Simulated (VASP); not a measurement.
# Si (I4/mmm) in VASP: a series of runs

The runs below take Si through single point, relaxation of cell and atoms, with PBE+D3(BJ).

All numbers are computed with VASP 6.6.1; they aren't measurements. Logs are shortened: lines on timing, memory, paths and dates and some standing lists are left out, and cuts for length are marked.

## (1) The structure

It takes space group I4/mmm (No. 139, tetragonal). The conventional cell has a = 3.239 Å, b = 3.239 Å, c = 2.619 Å, α = 90.00°, β = 90.00°, γ = 90.00°. Around Si (site symmetry 4/mmm) lie 10 Si at 2.62 to 2.64 Å.

This isn't the form of Si at room conditions, which is diamond.

## (2) Single point, PBE+D3(BJ)

INCAR reads:

```
SYSTEM = Si
PREC = Accurate
ENCUT = 520
EDIFF = 1E-6
ISMEAR = 0
SIGMA = 0.15
LREAL = .False.
LASPH = .True.
NELM = 100
ALGO = Normal
ISIF = 2
LWAVE = .False.
LCHARG = .True.
GGA = PE
IVDW = 12
LELF = .True.
LVHAR = .True.
NBANDS = 8
```

KPOINTS reads:

```
Automatic mesh
0
Gamma
  32 32 32
  0 0 0
```

POSCAR reads:

```
Si
1.0
   -1.6195617313      1.6195617313      1.3095711304
    1.6195617313     -1.6195617313      1.3095711304
    1.6195617313      1.6195617313     -1.3095711304
Si
1
Direct
    0.0000000000      0.0000000000      0.0000000000
```

Potentials or basis: VASP PAW PBE potentials, release 64 (Si).

The run is started by

```console
cat potpaw_PBE.64/Si/POTCAR > POTCAR
mpirun -np 1 vasp_std > vasp.out
```

OUTCAR:

```text
SYSTEM = Si
   PREC = Accurate
   ENCUT = 520
   EDIFF = 1E-6
   ISMEAR = 0
   LREAL = .False.
   LASPH = .True.
   NELM = 100
   ISIF = 2
   GGA = PE
   IVDW = 12
 IVDW          = 12

 ion  position               nearest neighbor table
   1  0.000  0.000  0.000-

  LATTYP: Found a body centered tetragonal cell.
 ALAT       =     3.2391234626
 C/A-ratio  =     0.8085959955

  Lattice vectors:

 A1 = (  -1.6195617313,   1.6195617313,   1.3095711304)
 A2 = (   1.6195617313,  -1.6195617313,   1.3095711304)
 A3 = (   1.6195617313,   1.6195617313,  -1.3095711304)

Analysis of symmetry for initial positions (statically):
=====================================================================
 Subroutine PRICEL returns:
 Original cell was already a primitive cell.

 Routine SETGRP: Setting up the symmetry group for a
 body centered tetragonal supercell.

 Subroutine GETGRP returns: Found 16 space group operations
 (whereof 16 operations were pure point group operations)
 out of a pool of 16 trial point group operations.

The static configuration has the point symmetry D_4h.

Analysis of symmetry for dynamics (positions and initial velocities):
=====================================================================
 Subroutine PRICEL returns:
 Original cell was already a primitive cell.

 Routine SETGRP: Setting up the symmetry group for a
 body centered tetragonal supercell.

 Subroutine GETGRP returns: Found 16 space group operations
 (whereof 16 operations were pure point group operations)
 out of a pool of 16 trial point group operations.

The dynamic configuration has the point symmetry D_4h.

 Subroutine INISYM returns: Found 16 space group operations
 (whereof 16 operations are pure point group operations),
 and found     1 'primitive' translations

----------------------------------------------------------------------------------------

                                     Primitive cell

  volume of cell :      13.7399

  direct lattice vectors                    reciprocal lattice vectors
    -1.619561731  1.619561731  1.309571130     0.000000000  0.308725497  0.381804385
     1.619561731 -1.619561731  1.309571130     0.308725497  0.000000000  0.381804385
     1.619561731  1.619561731 -1.309571130     0.308725497  0.308725497  0.000000000

  length of vectors
     2.638358760  2.638358760  2.638358760     0.491005113  0.491005113  0.436603785

  position of ions in fractional coordinates (direct lattice)
     0.000000000  0.000000000  0.000000000

  ion indices of the primitive-cell ions
   primitive index   ion index
                 1           1

[... 76 lines left out ...]
   NFREE  =      0    steps in history (QN), initial steepest desc. (CG)
   ISIF   =      2    stress and relaxation
   ISYM   =      2    0-nonsym 1-usesym 2-fastsym
   POTIM  = 0.5000    time-step for ionic-motion
   TEBEG  =    0.0;   TEEND  =   0.0 temperature during run
   PSTRESS=    0.0 pullay stress
   NELECT =       4.0000    total number of electrons
   NUPDOWN=      -1.0000    fix difference up-down
   EMIN   =  10.00;   EMAX   =-10.00  energy-range for DOS
   EFERMI =   0.00;   METHOD = LEGACY
   ISMEAR =     0;   SIGMA  =   0.15  broadening in eV -4-tet -1-fermi 0-gaus
   EFERMI_NEDOS =   21; number of points for ismear=-14 and -15
   IALGO  =     38    algorithm
   IMIX   =      4    mixing-type and parameters
     AMIX     =   0.40;   BMIX     =  1.00
     AMIX_MAG =   1.60;   BMIX_MAG =  1.00
  volume/ion in A,a.u.               =      13.74        92.72
  Fermi-wavevector in a.u.,A,eV,Ry     =   1.085009  2.050370 16.017393  1.177245
  Thomas-Fermi vector in A             =   2.221113
   LORBIT       =      0    0 simple, 1 ext, 2 COOP (PROOUT), +10 PAW based schemes
   GGA     = PE    functional components
   LHFCALC =     F    Hartree Fock is set to
   AEXX    =    0.0000 exact exchange contribution
   IVDW    =    12    specifies the selected vdW correction
   LEPSILON=     F    determine dielectric tensor
   LRPA    =     F    only Hartree local field effects (RPA)
 non-spin polarized calculation
 Gauss-broadening in eV      SIGMA  =   0.15
  energy-cutoff  :      520.00
  volume of cell :       13.74
 maximum number of plane-waves:       384
   NGX =  9   NGY =  9   NGZ =  9

 number of electron       4.0000000 magnetization

 Free energy of the ion-electron system (eV)
  ---------------------------------------------------
  ext. energy  EPLUGINS =         0.00000000
  ---------------------------------------------------
  free energy    TOTEN  =        -4.93016568 eV

  energy without entropy =       -4.92565397  energy(sigma->0) =       -4.92790982

 E-fermi :  10.7986     XC(G=0): -11.3938

 val. band max:       10.7948900980   @ k =  -0.3750  -0.4063   0.0938
 cond. band min:      10.7998349610   @ k =  -0.2188   0.4063   0.2188
 fundamental gap:      0.0049448630
 Fermi energy:        10.7986382214

 k-point     1 :       0.0000    0.0000    0.0000
  band No.  band energies     occupation
      1      -4.0965      2.00000
      2      20.3790      0.00000
      3      21.1167      0.00000
      4      21.1167      0.00000
      5      23.8481      0.00000
      6      25.0911      0.00000
      7      26.2439      0.00000
      8      26.2439      0.00000
[... 243 lines left out ...]
 k-point    24 :       0.2188    0.0313   -0.0000
  band No.  band energies     occupation
      1      -2.1037      2.00000
      2      15.2285      0.00000
      3      16.8735      0.00000
      4      18.8491      0.00000
      5      20.1513      0.00000
      6      22.8778      0.00000
      7      27.6221      0.00000
      8      28.2462      0.00000

 [... further k-points ...]

------------------------ aborting loop because EDIFF is reached ----------------------------------------

 Edisp (eV)   -0.45238

 E8    (eV) :    -0.1851

  FORCE on cell =-STRESS in cart. coord.  units (eV):
  Direction    XX          YY          ZZ          XY          YZ          ZX
  --------------------------------------------------------------------------------------
  -------------------------------------------------------------------------------------
  Total       0.00488     0.00488    -0.03281     0.00000    -0.00000     0.00000
  in kB       0.56851     0.56851    -3.82558     0.00000    -0.00000     0.00000
  external pressure =       -0.90 kB  Pullay stress =        0.00 kB

 VOLUME and BASIS-vectors are now :
 -----------------------------------------------------------------------------
  energy-cutoff  :      520.00
  volume of cell :       13.74
      direct lattice vectors                 reciprocal lattice vectors
    -1.619561731  1.619561731  1.309571130     0.000000000  0.308725497  0.381804385
     1.619561731 -1.619561731  1.309571130     0.308725497  0.000000000  0.381804385
     1.619561731  1.619561731 -1.309571130     0.308725497  0.308725497  0.000000000

 POSITION                                       TOTAL-FORCE (eV/Angst)
 -----------------------------------------------------------------------------------
      0.00000      0.00000      0.00000        -0.000000      0.000000      0.000000
 -----------------------------------------------------------------------------------
    total drift:                                0.000000      0.000000     -0.000000

  FREE ENERGIE OF THE ION-ELECTRON SYSTEM (eV)
  ---------------------------------------------------
  free  energy   TOTEN  =        -5.3825446350 eV

  energy  without entropy=       -5.3780329312  energy(sigma->0) =       -5.38028878
```

stdout:

```text
POSCAR found type information on POSCAR Si
 POSCAR found :  1 types and       1 ions
 scaLAPACK will be used
 LDA part: xc-table for (Slater+PW92), standard interpolation
 POSCAR, INCAR and KPOINTS ok, starting setup
 FFT: planning ... GRIDC
 FFT: planning ... GRID_SOFT
 FFT: planning ... GRID
 WAVECAR not read
 entering main loop
```

Run time: 2 min. Hardware: 1 thread of Intel Xeon Platinum 8259CL at 2.50GHz (Skylake/Cascade Lake), shared host; peak memory 0.32 GiB.

What came out:

- Free energy: -5.3825 eV
- Pressure: -0.1 GPa
- Band gap on the k mesh: none (metal or under the smearing width)
- Dispersion energy per atom: -0.452 eV

Caveat: pairwise dispersion overbinds metals, which lowers pressure and volume.

## (3) Single point, PBE+D3(BJ)

INCAR reads:

```
ALGO = Normal
EDIFF = 1E-6
ENCUT = 520
GGA = PE
ISIF = 2
ISMEAR = 0
IVDW = 12
LASPH = T
LCHARG = F
LREAL = F
LWAVE = F
NBANDS = 8
NELM = 100
PREC = Accurate
SIGMA = 0.1
```

KPOINTS reads:

```
k-points
0
Gamma
  20 20 20
```

POSCAR is that of step 2.

Potentials or basis: VASP PAW PBE potentials, release 64 (Si).

The run is started by

```console
cat potpaw_PBE.64/Si/POTCAR > POTCAR
mpirun -np 1 vasp_std > vasp.out
```

OUTCAR:

```text
EDIFF = 1E-6
   ENCUT = 520
   GGA = PE
   ISIF = 2
   ISMEAR = 0
   IVDW = 12
   LASPH = T
   LREAL = F
   NELM = 100
   PREC = Accurate
 IVDW          = 12

 ion  position               nearest neighbor table
   1  0.000  0.000  0.000-

  LATTYP: Found a body centered tetragonal cell.
 ALAT       =     3.2391234626
 C/A-ratio  =     0.8085959955

  Lattice vectors:

 A1 = (  -1.6195617313,   1.6195617313,   1.3095711304)
 A2 = (   1.6195617313,  -1.6195617313,   1.3095711304)
 A3 = (   1.6195617313,   1.6195617313,  -1.3095711304)

Analysis of symmetry for initial positions (statically):
=====================================================================
 Subroutine PRICEL returns:
 Original cell was already a primitive cell.

 Routine SETGRP: Setting up the symmetry group for a
 body centered tetragonal supercell.

 Subroutine GETGRP returns: Found 16 space group operations
 (whereof 16 operations were pure point group operations)
 out of a pool of 16 trial point group operations.

The static configuration has the point symmetry D_4h.

Analysis of symmetry for dynamics (positions and initial velocities):
[... 164 lines left out ...]

 k-point     1 :       0.0000    0.0000    0.0000
  band No.  band energies     occupation
      1      -4.0963      2.00000
      2      20.3790      0.00000
      3      21.1168      0.00000
      4      21.1168      0.00000
      5      23.8488      0.00000
      6      25.0920      0.00000
      7      26.2441      0.00000
      8      26.2441      0.00000
[... 243 lines left out ...]
 k-point    24 :      -0.3500    0.0500    0.0000
  band No.  band energies     occupation
      1      -0.4901      2.00000
      2      11.5556      0.00000
      3      14.8545      0.00000
      4      17.7164      0.00000
      5      19.4405      0.00000
      6      22.6393      0.00000
      7      29.8409      0.00000
      8      31.8671      0.00000

 [... further k-points ...]

------------------------ aborting loop because EDIFF is reached ----------------------------------------

 Edisp (eV)   -0.45238

 E8    (eV) :    -0.1851

  FORCE on cell =-STRESS in cart. coord.  units (eV):
  Direction    XX          YY          ZZ          XY          YZ          ZX
  --------------------------------------------------------------------------------------
  -------------------------------------------------------------------------------------
  Total      -0.00243    -0.00243    -0.00748     0.00000     0.00000     0.00000
  in kB      -0.28374    -0.28374    -0.87170     0.00000     0.00000     0.00000
  external pressure =       -0.48 kB  Pullay stress =        0.00 kB

 VOLUME and BASIS-vectors are now :
 -----------------------------------------------------------------------------
  energy-cutoff  :      520.00
  volume of cell :       13.74
      direct lattice vectors                 reciprocal lattice vectors
    -1.619561731  1.619561731  1.309571130     0.000000000  0.308725497  0.381804385
     1.619561731 -1.619561731  1.309571130     0.308725497  0.000000000  0.381804385
     1.619561731  1.619561731 -1.309571130     0.308725497  0.308725497  0.000000000

 POSITION                                       TOTAL-FORCE (eV/Angst)
 -----------------------------------------------------------------------------------
      0.00000      0.00000      0.00000        -0.000000      0.000000     -0.000000
 -----------------------------------------------------------------------------------
    total drift:                                0.000000      0.000000     -0.000000

  FREE ENERGIE OF THE ION-ELECTRON SYSTEM (eV)
  ---------------------------------------------------
  free  energy   TOTEN  =        -5.3793812888 eV

  energy  without entropy=       -5.3771178602  energy(sigma->0) =       -5.37824957
```

OSZICAR:

```text
N       E                     dE             d eps       ncg     rms          rms(c)
DAV:   1    -0.242812970100E+01   -0.24281E+01   -0.18249E+03 11176   0.382E+02
DAV:   2    -0.493161800607E+01   -0.25035E+01   -0.23989E+01 15032   0.304E+01
DAV:   3    -0.494607744650E+01   -0.14459E-01   -0.14436E-01 11800   0.239E+00
DAV:   4    -0.494609073130E+01   -0.13285E-04   -0.13285E-04 16600   0.751E-02
DAV:   5    -0.494609073495E+01   -0.36479E-08   -0.24394E-08 11992   0.631E-04    0.301E+00
DAV:   6    -0.493406483467E+01    0.12026E-01   -0.34554E-03 11864   0.263E-01    0.168E+00
DAV:   7    -0.492702514389E+01    0.70397E-02   -0.72009E-03 12016   0.380E-01    0.147E-01
DAV:   8    -0.492700199210E+01    0.23152E-04   -0.30873E-05 15912   0.440E-02    0.929E-03
DAV:   9    -0.492700233039E+01   -0.33829E-06   -0.45170E-07 11768   0.370E-03
   1 F= -.53793813E+01 E0= -.53782496E+01  d E =-.226343E-02
```

Wall time 34 s (1 thread of Intel Xeon Platinum 8259CL at 2.50GHz (Skylake/Cascade Lake), shared host); peak memory 0.17 GiB.

Results:

| Property | Result |
| --- | --- |
| Free energy | -5.3794 eV |
| Pressure | 0.0 GPa |
| Band gap on the k mesh | none (metal or under the smearing width) |
| Dispersion energy per atom | -0.452 eV |

Caveat: pairwise dispersion overbinds metals, which lowers pressure and volume.

[end of part 1 of 2]
